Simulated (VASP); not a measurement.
# K3Nb3B2O12 (P-62m) in VASP: electric field gradients with r2SCAN

Aim: the electric field gradients of K3Nb3B2O12 with r2SCAN.

Everything below comes from runs of VASP 6.6.1. Logs are shortened: lines on timing, memory, paths and dates and some standing lists are left out, and cuts for length are marked.

### 1 The cell of the first run

The structure is hexagonal, space group P-62m (No. 189). Conventional cell: a = 8.779 Å, b = 8.779 Å, c = 3.983 Å, α = 90.00°, β = 90.00°, γ = 120.00°. K (site symmetry m2m) has 13 O at 2.79 to 3.17 Å and 4 B at 3.33 Å and 6 Nb at 3.66 to 3.68 Å within 3.7 Å. Nb (site symmetry m2m) has 6 O at 1.94 to 2.02 Å within 2.6 Å. B (site symmetry -6) has 3 O at 1.37 Å within 1.8 Å. O (site symmetry m) has 1 B at 1.37 Å within 1.8 Å. Within 2.6 Å of O (site symmetry m2m) lie 2 Nb at 2.00 Å. O (site symmetry m2m) has 2 Nb at 1.94 Å within 2.6 Å.

### 2 Electric field gradients, r2SCAN

File POSCAR:

```
K3Nb3B2O12
1.0
    8.7790000000      0.0000000000      0.0000000000
   -4.3895000000      7.6028370198      0.0000000000
    0.0000000000      0.0000000000      3.9830000000
K Nb B O
3 3 2 12
Direct
    0.4029362401      0.0000000000      0.5000000000
    0.5970637599      0.5970637599      0.5000000000
    0.0000000000      0.4029362401      0.5000000000
    0.7530690019      0.0000000000      0.0000000000
    0.2469309981      0.2469309981      0.0000000000
    0.0000000000      0.7530690019      0.0000000000
    0.6666666667      0.3333333333      0.0000000000
    0.3333333333      0.6666666667      0.0000000000
    0.5039322614      0.3179187162      0.0000000000
    0.8139864548      0.4960677386      0.0000000000
    0.6820812838      0.1860135452      0.0000000000
    0.3179187162      0.5039322614      0.0000000000
    0.4960677386      0.8139864548      0.0000000000
    0.1860135452      0.6820812838      0.0000000000
    0.7392196729      0.0000000000      0.5000000000
    0.2607803271      0.2607803271      0.5000000000
    0.0000000000      0.7392196729      0.5000000000
    0.1808984712      0.0000000000      0.0000000000
    0.8191015288      0.8191015288      0.0000000000
    0.0000000000      0.1808984712      0.0000000000
```

File INCAR.step1:

```
SYSTEM = K3Nb3B2O12
PREC = Accurate
ENCUT = 520
ISMEAR = -1
SIGMA = 0.02
LREAL = Auto
LASPH = .TRUE.
NELM = 100
NBANDS = 88
GGA = PE
ALGO = Normal
EDIFF = 1E-4
LWAVE = .TRUE.
LCHARG = .FALSE.
```

File INCAR.step2:

```
SYSTEM = K3Nb3B2O12
PREC = Accurate
ENCUT = 520
EDIFF = 1E-8
ISMEAR = -1
SIGMA = 0.02
LREAL = Auto
LASPH = .TRUE.
NELM = 100
ALGO = Normal
ISIF = 2
LWAVE = .FALSE.
LCHARG = .FALSE.
METAGGA = R2SCAN
LMIXTAU = .TRUE.
LEFG = .TRUE.
NBANDS = 88
ISTART = 1
```

File KPOINTS:

```
Automatic mesh
0
G
  3 3 5
  0 0 0
```

Potentials or basis: VASP PAW PBE potentials, release 64 (K_sv, Nb_sv, B, O).

Launch:

```
cat potpaw_PBE.64/K_sv/POTCAR potpaw_PBE.64/Nb_sv/POTCAR potpaw_PBE.64/B/POTCAR potpaw_PBE.64/O/POTCAR > POTCAR
cp INCAR.step1 INCAR
mpirun -np 1 vasp_std > vasp.out
cp INCAR.step2 INCAR
mpirun -np 1 vasp_std > vasp.out
```

OUTCAR:

```text
SYSTEM = K3Nb3B2O12
   PREC = Accurate
   ENCUT = 520
   EDIFF = 1E-8
   ISMEAR = -1
   LREAL = Auto
   LASPH = .TRUE.
   NELM = 100
   ISIF = 2
   METAGGA = R2SCAN
   ISTART = 1

 ion  position               nearest neighbor table
   1  0.403  0.000  0.500-  18 2.79  18 2.79
   2  0.597  0.597  0.500-  19 2.79  19 2.79
   3  0.000  0.403  0.500-  20 2.79  20 2.79
   4  0.753  0.000  0.000-  19 1.94  20 1.94  15 2.00  15 2.00  11 2.02  13 2.02
   5  0.247  0.247  0.000-  18 1.94  20 1.94  16 2.00  16 2.00  12 2.02   9 2.02
   6  0.000  0.753  0.000-  18 1.94  19 1.94  17 2.00  17 2.00  10 2.02  14 2.02
   7  0.667  0.333  0.000-  11 1.37  10 1.37   9 1.37
   8  0.333  0.667  0.000-  14 1.37  13 1.37  12 1.37
   9  0.504  0.318  0.000-   7 1.37   5 2.02
  10  0.814  0.496  0.000-   7 1.37   6 2.02
  11  0.682  0.186  0.000-   7 1.37   4 2.02
  12  0.318  0.504  0.000-   8 1.37   5 2.02
  13  0.496  0.814  0.000-   8 1.37   4 2.02
  14  0.186  0.682  0.000-   8 1.37   6 2.02
  15  0.739  0.000  0.500-   4 2.00   4 2.00
  16  0.261  0.261  0.500-   5 2.00   5 2.00
  17  0.000  0.739  0.500-   6 2.00   6 2.00
  18  0.181  0.000  0.000-   5 1.94   6 1.94   1 2.79   1 2.79
  19  0.819  0.819  0.000-   4 1.94   6 1.94   2 2.79   2 2.79
  20  0.000  0.181  0.000-   4 1.94   5 1.94   3 2.79   3 2.79

  LATTYP: Found a hexagonal cell.
 ALAT       =     8.7790000000
 C/A-ratio  =     0.4536963208

  Lattice vectors:

 A1 = (   8.7790000000,   0.0000000000,   0.0000000000)
 A2 = (  -4.3895000000,   7.6028370198,   0.0000000000)
 A3 = (   0.0000000000,   0.0000000000,   3.9830000000)

Analysis of symmetry for initial positions (statically):
=====================================================================
 Subroutine PRICEL returns:
 Original cell was already a primitive cell.

 Routine SETGRP: Setting up the symmetry group for a
 hexagonal supercell.

 Subroutine GETGRP returns: Found 12 space group operations
 (whereof 12 operations were pure point group operations)
 out of a pool of 24 trial point group operations.

The static configuration has the point symmetry D_3h.

Analysis of symmetry for dynamics (positions and initial velocities):
=====================================================================
 Subroutine PRICEL returns:
 Original cell was already a primitive cell.

 Routine SETGRP: Setting up the symmetry group for a
 hexagonal supercell.

 Subroutine GETGRP returns: Found 12 space group operations
 (whereof 12 operations were pure point group operations)
 out of a pool of 24 trial point group operations.

The dynamic configuration has the point symmetry D_3h.

 Subroutine INISYM returns: Found 12 space group operations
 (whereof 12 operations are pure point group operations),
 and found     1 'primitive' translations

----------------------------------------------------------------------------------------

                                     Primitive cell

  volume of cell :     265.8466

  direct lattice vectors                    reciprocal lattice vectors
     8.779000000  0.000000000  0.000000000     0.113908190  0.065764924  0.000000000
    -4.389500000  7.602837020  0.000000000     0.000000000  0.131529848  0.000000000
     0.000000000  0.000000000  3.983000000     0.000000000  0.000000000  0.251067035

  length of vectors
     8.779000000  8.779000000  3.983000000     0.131529848  0.131529848  0.251067035

[... 96 lines left out ...]
   LSORBIT =      F    spin-orbit coupling
   LASPH  =      T    aspherical Exc in radial PAW
   ENCUT  =  520.0 eV  38.22 Ry    6.18 a.u.  16.32 16.32  7.41*2*pi/ulx,y,z
   NELM   =    100;   NELMIN=  2; NELMDL=  0     # of ELM steps
   EDIFF  = 0.1E-07   stopping-criterion for ELM
   LREAL  =      T    real-space projection
   EDIFFG = 0.1E-06   stopping-criterion for IOM
   NSW    =      0    number of steps for IOM
   IBRION =     -1    ionic relax: 0-MD 1-quasi-New 2-CG
   NFREE  =      0    steps in history (QN), initial steepest desc. (CG)
   ISIF   =      2    stress and relaxation
   ISYM   =      2    0-nonsym 1-usesym 2-fastsym
   POTIM  = 0.5000    time-step for ionic-motion
   TEBEG  =    0.0;   TEEND  =   0.0 temperature during run
   PSTRESS=    0.0 pullay stress
   NELECT =     144.0000    total number of electrons
   NUPDOWN=      -1.0000    fix difference up-down
   EMIN   =  10.00;   EMAX   =-10.00  energy-range for DOS
   EFERMI =   0.00;   METHOD = LEGACY
   ISMEAR =    -1;   SIGMA  =   0.02  broadening in eV -4-tet -1-fermi 0-gaus
   EFERMI_NEDOS =   21; number of points for ismear=-14 and -15
   IALGO  =     38    algorithm
   IMIX   =      4    mixing-type and parameters
     AMIX     =   0.40;   BMIX     =  1.00
     AMIX_MAG =   1.60;   BMIX_MAG =  1.00
  volume/ion in A,a.u.               =      13.29        89.70
  Fermi-wavevector in a.u.,A,eV,Ry     =   1.334500  2.521840 24.230491  1.780891
  Thomas-Fermi vector in A             =   2.463277
   LORBIT       =      0    0 simple, 1 ext, 2 COOP (PROOUT), +10 PAW based schemes
   METAGGA = R2SCAN    functional components
   LHFCALC =     F    Hartree Fock is set to
   AEXX    =    0.0000 exact exchange contribution
   IVDW    =     0    specifies the selected vdW correction
   LEPSILON=     F    determine dielectric tensor
   LRPA    =     F    only Hartree local field effects (RPA)
 non-spin polarized calculation
  energy-cutoff  :      520.00
  volume of cell :      265.85
 maximum number of plane-waves:      7185
 NGX is ok and might be reduce to    70
   NGX = 33   NGY = 33   NGZ = 15

 number of electron     143.9999952 magnetization

 Free energy of the ion-electron system (eV)
  ---------------------------------------------------
  ext. energy  EPLUGINS =         0.00000000
  ---------------------------------------------------
  free energy    TOTEN  =      -234.17079574 eV

  energy without entropy =     -234.17079574  energy(sigma->0) =     -234.17079574

 E-fermi :   2.1311     XC(G=0): -10.5496

 val. band max:        1.5851452684   @ k =   0.0000   0.0000   0.4000
 cond. band min:       4.0653143915   @ k =   0.0000   0.0000   0.0000
 fundamental gap:      2.4801691232
 Fermi energy:         2.1310552764

 k-point     1 :       0.0000    0.0000    0.0000
  band No.  band energies     occupation
      1     -54.9639      2.00000
      2     -54.9591      2.00000
      3     -54.9591      2.00000
      4     -30.4639      2.00000
      5     -30.4490      2.00000
      6     -30.4490      2.00000
[... 772 lines left out ...]
     83       9.0941      0.00000
     84       9.3474      0.00000
 [bands above 84 left out]

------------------------ aborting loop because EDIFF is reached ----------------------------------------

  FORCE on cell =-STRESS in cart. coord.  units (eV):
  Direction    XX          YY          ZZ          XY          YZ          ZX
  --------------------------------------------------------------------------------------
  -------------------------------------------------------------------------------------
  Total        1.1728809      1.1728809     -9.4593869      0.0000000     -0.0000000      0.0000000
  in kB        7.0686007      7.0686007    -57.0088832      0.0000000     -0.0000000      0.0000000
  external PRESSURE =     -14.2905606 kB  Pullay stress =       0.0000000 kB

 VOLUME and BASIS-vectors are now :
 -----------------------------------------------------------------------------
  energy-cutoff  :      520.00
  volume of cell :      265.85
      direct lattice vectors                 reciprocal lattice vectors
     8.779000000  0.000000000  0.000000000     0.113908190  0.065764924  0.000000000
    -4.389500000  7.602837020  0.000000000     0.000000000  0.131529848  0.000000000
     0.000000000  0.000000000  3.983000000     0.000000000  0.000000000  0.251067035

 POSITION                                       TOTAL-FORCE (eV/Angst)
 -----------------------------------------------------------------------------------
      3.53738      0.00000      1.99150        -0.009524      0.000000      0.000000
      2.62081      4.53938      1.99150         0.004762      0.008248      0.000000
     -1.76869      3.06346      1.99150         0.004762     -0.008248      0.000000
      6.61119      0.00000      0.00000         0.081131      0.000000      0.000000
      1.08390      1.87738      0.00000        -0.040565     -0.070261      0.000000
     -3.30560      5.72546      0.00000        -0.040565      0.070261      0.000000
[... 12 lines left out ...]
      3.59545      6.22750      0.00000         0.021799      0.037757      0.000000
     -0.79405      1.37534      0.00000         0.021799     -0.037757     -0.000000
 -----------------------------------------------------------------------------------
    total drift:                               -0.000004     -0.000006     -0.000000

  FREE ENERGIE OF THE ION-ELECTRON SYSTEM (eV)
  ---------------------------------------------------
  free  energy   TOTEN  =      -234.1707957418 eV

  energy  without entropy=     -234.1707957418  energy(sigma->0) =     -234.17079574

 Electric field gradients (V/A^2)
---------------------------------------------------------------------
 ion       V_xx      V_yy      V_zz      V_xy      V_xz      V_yz
---------------------------------------------------------------------
   1     -14.117    19.849    -5.732     0.000    -0.000    -0.000
   2      11.357    -5.625    -5.732   -14.707     0.000    -0.000
   3      11.357    -5.625    -5.732    14.708    -0.000    -0.000
   4      -1.646     4.373    -2.727     0.001     0.000    -0.000
   5       2.868    -0.142    -2.725    -2.607     0.000     0.000
   6       2.867    -0.141    -2.727     2.607     0.000    -0.000
[... 12 lines left out ...]
  19       6.875    -1.740    -5.135    -7.460    -0.000     0.000
  20       6.875    -1.738    -5.137     7.462     0.000    -0.000
---------------------------------------------------------------------

 Electric field gradients after diagonalization (V/A^2)
 (convention: |V_zz| > |V_xx| > |V_yy|)
----------------------------------------------------------------------
 ion       V_xx      V_yy      V_zz     asymmetry (V_yy - V_xx)/ V_zz
----------------------------------------------------------------------
   1     -14.117    -5.732    19.849       0.422
   2     -14.117    -5.732    19.848       0.422
   3     -14.117    -5.732    19.849       0.422
   4      -2.727    -1.646     4.373       0.247
   5      -2.725    -1.647     4.373       0.247
   6      -2.727    -1.646     4.373       0.247
[... 12 lines left out ...]
  19      -6.047    -5.135    11.182       0.082
  20      -6.047    -5.137    11.184       0.081
----------------------------------------------------------------------

           NMR quadrupolar parameters

 Cq : quadrupolar parameter    Cq=e*Q*V_zz/h
 eta: asymmetry parameters     (V_yy - V_xx)/ V_zz
 Q  : nuclear electric quadrupole moment in mb (millibarn)
----------------------------------------------------------------------
 ion       Cq(MHz)       eta       Q (mb)
----------------------------------------------------------------------
   1       0.048       0.422       1.000
   2       0.048       0.422       1.000
   3       0.048       0.422       1.000
   4       0.011       0.247       1.000
   5       0.011       0.247       1.000
   6       0.011       0.247       1.000
[... 12 lines left out ...]
  19       0.027       0.082       1.000
  20       0.027       0.081       1.000
----------------------------------------------------------------------
```

Run time: 22 min. Hardware: 1 thread of Intel Xeon Platinum 8488C (Sapphire Rapids), shared host; peak memory 0.49 GiB.

What came out:

```
Free energy                             : -234.1708 eV
Pressure                                : -1.4 GPa
Largest force                           : 0.081 eV/Å
Band gap on the k mesh                  : 2.48 eV (least direct gap 2.58 eV)
Largest electric field gradient by atom : K +19.8; Nb +4.4; B +32.5; O +57.9, +14.8, +11.2 (each value once) V/Å²
```

Forces in eV/Å, atoms in the order of the input:
```
K   -0.010  0.000  0.000
K    0.005  0.008  0.000
K    0.005 -0.008  0.000
Nb   0.081  0.000  0.000
Nb  -0.041 -0.070  0.000
Nb  -0.041  0.070  0.000
B    0.000  0.000  0.000
B    0.000  0.000  0.000
O    0.062 -0.023  0.000
O   -0.051 -0.042  0.000
O   -0.011  0.065  0.000
O   -0.051  0.042  0.000
O   -0.011 -0.065  0.000
O    0.062  0.023  0.000
O   -0.002  0.000  0.000
O    0.001  0.001  0.000
O    0.001 -0.001  0.000
O   -0.044  0.000  0.000
O    0.022  0.038  0.000
O    0.022 -0.038  0.000
```

Stress tensor (GPa, compression positive):
```
 0.71  0.00  0.00
 0.00  0.71  0.00
 0.00  0.00 -5.70
```

Electric field gradients, principal values (V/Å²):
```
atom    least   middle  greatest (by size)
 1 K   -5.732  -14.117              19.849
 2 K   -5.732  -14.117              19.848
 3 K   -5.732  -14.117              19.849
4 Nb   -1.646   -2.727               4.373
5 Nb   -1.647   -2.725               4.373
6 Nb   -1.646   -2.727               4.373
 7 B  -16.231  -16.232              32.463
 8 B  -16.231  -16.232              32.463
 9 O   -2.409  -55.500              57.909
10 O   -2.410  -55.500              57.911
11 O   -2.410  -55.499              57.910
12 O   -2.409  -55.500              57.909
13 O   -2.410  -55.500              57.911
14 O   -2.410  -55.499              57.910
15 O   -2.235  -12.604              14.839
16 O   -2.237  -12.605              14.841
17 O   -2.235  -12.604              14.839
18 O   -5.137   -6.047              11.184
19 O   -5.135   -6.047              11.182
20 O   -5.137   -6.047              11.184
```

Caveat: the stress differs along the axes, from -6 to 1 GPa; without QUAD_EFG the Cq values of the log hold for a quadrupole moment of 1 mb, not for the nuclei; the PAW data sets were made with another functional, which shifts forces and pressure a little.
